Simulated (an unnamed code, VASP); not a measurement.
# Cross-check of Na2W4O13 (P-1) between VASP and the unnamed code

Aim: how closely do two programs agree when they are given the same cell, functional and k mesh? The cell is taken from a series of runs on this material, whose earlier steps may have relaxed, scaled, displaced or heated it; both programs get it as it stands.

Method: plane waves, with VASP 6.6.1 beside it; HSE06, in the unnamed code.

## 1. The starting structure

The cell holds 19 atoms: 2 Na, 4 W and 13 O. Its edges and angles: a = 3.846 Å, b = 8.308 Å, c = 8.500 Å, α = 84.7°, β = 77.2°, γ = 90.4°.

## 2. VASP: single point, HSE06

With cell and atoms fixed, the geometry can't cause a difference; cores, projectors, grids and the points listed under the comparison can.

Lines of VASP's logs that name or quote its potential files are left out.

The run reads the wave functions of an earlier VASP run, which isn't shown here.

File INCAR:

```
SYSTEM = Na2W4O13
PREC = Accurate
ENCUT = 520
EDIFF = 1E-06
NELM = 100
ISMEAR = -1
SIGMA = 0.01
LREAL = .FALSE.
ALGO = Normal
LHFCALC = .TRUE.
AEXX = 0.25
GGA = PE
HFSCREEN = 0.208
LASPH = .TRUE.
NBANDS = 77
PRECFOCK = Fast
LORBIT = 11
LWAVE = .FALSE.
LCHARG = .FALSE.
KPAR = 4
NCORE = 4
ISIF = 2
```

File POSCAR:

```
Na2W4O13
1.0
    3.8455788984     -0.0141068829     -0.0037996437
   -0.0241979302      8.3079879271     -0.0699444243
    1.8987638445      0.8539157225      8.2407187026
Na W O
2 4 13
Direct
    0.2891331663      0.3092015284      0.4251808939
    0.7108668337      0.6907984716      0.5748191061
    0.0370490863      0.3666070967      0.8273780874
    0.9629509137      0.6333929033      0.1726219126
    0.1469554239      0.9754965985      0.8068108395
    0.8530445761      0.0245034015      0.1931891605
    0.0016536681      0.1547416572      0.9952023160
    0.3921663706      0.0114953440      0.1840907766
    0.5630879463      0.3554353869      0.8441655156
    0.4369120537      0.6445646131      0.1558344844
    0.0000000000      0.5000000000      0.0000000000
    0.1594149005      0.5079336251      0.6572529206
    0.8405850995      0.4920663749      0.3427470794
    0.1782856980      0.8443399842      0.6557556449
    0.8476710557      0.8125489244      0.3058591843
    0.6078336294      0.9885046560      0.8159092234
    0.9983463319      0.8452583428      0.0047976840
    0.8217143020      0.1556600158      0.3442443551
    0.1523289443      0.1874510756      0.6941408157
```

File KPOINTS:

```
Automatic mesh
0
Gamma
5 3 3
0 0 0
```

Potentials, in the order of the species: Na_pv, W and O (PBE family, release 64).

Launch:

```console
$ mpirun -np 16 vasp_std
```

Numbers of over 12 decimals in the logs are rounded to 6 here.

What it wrote:

```text
[banner, memory and clock lines left out]
running   16 mpi-ranks, on    1 nodes
 distrk:  each k-point on    4 cores,    4 groups
 distr:  one band on    4 cores,    1 groups

 POSCAR found type information on POSCAR NaW O
 POSCAR found :  3 types and      19 ions
|                                                                             |
|               ----> ADVICE to this user running VASP <----                  |
|                                                                             |
|     You have a (more or less) 'large supercell' and for larger cells it     |
|     might be more efficient to use real-space projection operators.         |
|     Therefore, try LREAL= Auto in the INCAR file.                           |
|     Mind: For very accurate calculation, you might also keep the            |
|     reciprocal projection scheme (i.e. LREAL=.FALSE.).                      |
|                                                                             |

 LDA part: xc-table for (Slater+PW92), standard interpolation
 found WAVECAR, reading the header
 POSCAR, INCAR and KPOINTS ok, starting setup
 FFT: planning ... GRIDC
 FFT: planning ... GRID_SOFT
 FFT: planning ... GRID
 reading WAVECAR
 the WAVECAR file was read successfully
 initial charge from wavefunction
 entering main loop
       N       E                     dE             d eps       ncg     rms          rms(c)
DAV:   1    -0.194375464047E+03   -0.19438E+03   -0.54852E+00  3815   0.155E+01    0.266E+01
DAV:   2    -0.194169374420E+03    0.20609E+00   -0.43588E-01  4153   0.351E+00    0.125E+01
DAV:   3    -0.194177745095E+03   -0.83707E-02   -0.10514E-01  4308   0.137E+00    0.697E+00
DAV:   4    -0.194167174650E+03    0.10570E-01   -0.33486E-02  4023   0.973E-01    0.523E+00
DAV:   5    -0.194167977379E+03   -0.80273E-03   -0.91886E-03  4252   0.398E-01    0.306E+00
DAV:   6    -0.194167300350E+03    0.67703E-03   -0.12270E-03  4556   0.220E-01    0.163E+00
DAV:   7    -0.194167298477E+03    0.18733E-05   -0.45009E-04  4004   0.901E-02    0.978E-01
DAV:   8    -0.194167242313E+03    0.56164E-04   -0.75451E-05  4356   0.698E-02    0.619E-01
DAV:   9    -0.194167247618E+03   -0.53052E-05   -0.44292E-05  4268   0.296E-02    0.374E-01
DAV:  10    -0.194167244239E+03    0.33794E-05   -0.11669E-05  4428   0.203E-02    0.216E-01
DAV:  11    -0.194167245755E+03   -0.15156E-05   -0.57833E-06  3924   0.101E-02    0.132E-01
DAV:  12    -0.194167246360E+03   -0.60524E-06   -0.51992E-07  2436   0.705E-03
   1 F= -.19416725E+03 E0= -.19416725E+03  d E =-.294478E-12
```

OUTCAR, selected parts (step 2):

```text
ion  position               nearest neighbor table
   1  0.289  0.309  0.425-  19 2.36
   2  0.711  0.691  0.575-  15 2.36
   3  0.037  0.367  0.827-  12 1.75   9 1.80  11 1.90  19 1.95   9 2.06   7 2.15   5 3.30
   4  0.963  0.633  0.173-  13 1.75  10 1.80  11 1.90  15 1.95  10 2.06  17 2.15   6 3.30
   5  0.147  0.975  0.807-  14 1.74  16 1.79  17 1.89  19 1.92  16 2.06   7 2.27   6 3.29   3 3.30

  LATTYP: Found a triclinic cell.
 ALAT       =    10.1175456410
 B/A-ratio  =     1.7610145305
 C/A-ratio  =     0.3800928393
 COS(alpha) =     0.0009008592
 COS(beta)  =     0.5736309988
 COS(gamma) =     0.7260436378

 Subroutine GETGRP returns: Found  2 space group operations
 (whereof  2 operations were pure point group operations)

The static configuration has the point symmetry S_2 .

 Found     23 irreducible k-points:

   k-points           NKPTS =     23   k-points in BZ     NKDIM =     45   number of bands    NBANDS=     77

   dimension x,y,z NGX =    30 NGY =   64 NGZ =   64
   dimension x,y,z NGXF=    60 NGYF=  128 NGZF=  128

   ENCUT  =  520.0 eV  38.22 Ry    6.18 a.u.   7.15 15.45 15.80*2*pi/ulx,y,z

   NELECT =     116.0000    total number of electrons

 k-points in reciprocal lattice and weights: Automatic mesh
   0.00000000  0.00000000  0.00000000       0.022
   0.20000000 -0.00000000  0.00000000       0.044
   0.40000000 -0.00000000 -0.00000000       0.044
   0.00000000  0.33333333 -0.00000000       0.044
   0.20000000  0.33333333 -0.00000000       0.044
   0.40000000  0.33333333  0.00000000       0.044
  -0.40000000  0.33333333  0.00000000       0.044
  -0.20000000  0.33333333  0.00000000       0.044
   0.00000000  0.00000000  0.33333333       0.044
[...]
-0.40000000 -0.33333333  0.33333333       0.044
  -0.20000000 -0.33333333  0.33333333       0.044

  exchange ACFDT corr.  =         0.00000000  see jH, gK, PRB 81, 115126

 average (electrostatic) potential at core
       1 -40.0883       2 -40.0883       3 -42.2112       4 -42.2112       5 -41.8633
       6 -41.8633       7 -67.3392       8 -67.4796       9 -67.6986      10 -67.6986
      11 -67.6895      12 -67.5791      13 -67.5791      14 -67.4059      15 -67.4174
      16 -67.4796      17 -67.3392      18 -67.4059      19 -67.4174

 E-fermi :  -0.4265

 k-point     1 :       0.0000    0.0000    0.0000
  band No.  band energies     occupation
    ...
     54      -1.8617      2.00000
     55      -1.6486      2.00000
     56      -1.6224      2.00000
     57      -1.5022      2.00000
     58      -1.2554      2.00000
     59       2.3024      0.00000
     60       3.4111      0.00000
     61       3.6670      0.00000
     62       4.0108      0.00000
     63       4.0946      0.00000
    ...

 k-point     2 :       0.2000   -0.0000    0.0000
  band No.  band energies     occupation
    ...
     54      -1.5088      2.00000
     55      -1.4674      2.00000
     56      -1.4072      2.00000
     57      -1.3756      2.00000
     58      -1.2510      2.00000
     59       3.3291      0.00000
     60       3.8170      0.00000
     61       4.0264      0.00000
     62       4.2708      0.00000
     63       4.3393      0.00000
    ...

 k-point     3 :       0.4000   -0.0000   -0.0000
  band No.  band energies     occupation
    ...
     54      -1.2450      2.00000
     55      -1.1744      2.00000
     56      -0.9677      2.00000
     57      -0.7884      2.00000
     58      -0.7078      2.00000
     59       3.9681      0.00000
     60       4.8196      0.00000
     61       5.0931      0.00000
     62       5.1533      0.00000
     63       5.2866      0.00000
    ...

  Total       -2.2445044     -1.6795984     -2.4987717     -0.4047219     -0.0413782      0.1000888
  in kB      -13.6437048    -10.2098015    -15.1893231     -2.4601894     -0.2515265      0.6084114
  external PRESSURE =     -13.0142765 kB  Pullay stress =       0.0000000 kB

  energy-cutoff  :      520.00
  volume of cell :      263.57
      direct lattice vectors                 reciprocal lattice vectors
     3.845578898 -0.014106883 -0.003799644     0.259980586  0.000252684 -0.059928937
    -0.024197930  8.307987927 -0.069944424     0.000428750  0.120261590 -0.012560477
     1.898763844  0.853915723  8.240718703     0.000123511  0.001020856  0.121214398

 POSITION                                       TOTAL-FORCE (eV/Angst)
 -----------------------------------------------------------------------------------
      1.91172      2.92783      3.48107         0.000912     -0.006898      0.009757
      3.80842      6.21996      4.68590        -0.000912      0.006898     -0.009757
      1.70460      3.75176      6.79241        -0.365191      0.324701     -0.401642
      4.01555      5.39604      1.37457         0.365191     -0.324701      0.401642
      2.07347      8.79129      6.57991         0.328838     -0.310587     -0.350477
      3.64668      0.35651      1.58706        -0.328838      0.310587      0.350477
      1.89227      2.13539      8.19035         0.005560     -0.096007     -0.020836
      1.85737      0.24717      1.51475         0.397434      0.041103      0.016455
      3.75967      3.66586      6.92953         0.422583      0.021614     -0.023512
      1.96048      5.48194      1.23744        -0.422583     -0.021614      0.023512
     -0.01210      4.15399     -0.03497        -0.000000     -0.000000     -0.000000
      1.84872      4.77890      5.38010        -0.060039     -0.363742      0.490016
      3.87143      4.36890      2.78687         0.060039      0.363742     -0.490016
      1.91031      7.57221      5.34416         0.066356      0.400070      0.384497
      3.82088      6.99987      2.46045         0.000164     -0.013617     -0.125209
      3.86277      8.90063      6.65223        -0.397434     -0.041103     -0.016455
      3.82788      7.01241     -0.02338        -0.005560      0.096007      0.020836
      3.80984      1.57559      2.82281        -0.066356     -0.400070     -0.384497
      1.89927      2.14793      5.70653        -0.000164      0.013617      0.125209
 -----------------------------------------------------------------------------------
    total drift:                               -0.000000     -0.000000     -0.000001

  FREE ENERGIE OF THE ION-ELECTRON SYSTEM (eV)
  ---------------------------------------------------
  free  energy   TOTEN  =      -194.1672463599 eV

  energy  without entropy=     -194.1672463599  energy(sigma->0) =     -194.16724636

 total charge
# of ion       s       p       d       tot
------------------------------------------
    1        0.032   5.981   0.000   6.013
    2        0.032   5.981   0.000   6.013
    3        0.866   1.111   4.385   6.361
    4        0.866   1.111   4.385   6.361
    5        0.880   1.098   4.469   6.447
    6        0.880   1.098   4.469   6.447
    7        1.568   3.550   0.000   5.118
    8        1.576   3.535   0.000   5.111
    9        1.576   3.529   0.000   5.105
   10        1.576   3.529   0.000   5.105
   11        1.569   3.551   0.000   5.120
   12        1.589   3.451   0.000   5.040
   13        1.589   3.451   0.000   5.040
   14        1.590   3.451   0.000   5.041
   15        1.575   3.535   0.000   5.110
   16        1.576   3.535   0.000   5.111
   17        1.568   3.550   0.000   5.118
   18        1.590   3.451   0.000   5.041
   19        1.575   3.535   0.000   5.110
--------------------------------------------------
tot         24.073  62.033  17.707 103.813

[... 3 further parts left out ...]
```

The run ends at a pressure of -1.30 GPa, with forces up to 0.63 eV/Å.

(Continued in part 2 of 2.)

[Lines on the potential files, build, host, timing and source positions are cut from VASP's logs without a mark.]

[Logs are printed without paths, hosts, clocks, repeated set-up lines and the standing remarks that a program may print on its own settings, such as how far it seeks lower states.]

[Hosts, paths, dates, database ids (printed as entryN), source tags and the programs' standing remarks are cut or masked in the printed files.]

[VASP runs that did not converge can be left out without a line of their own.]
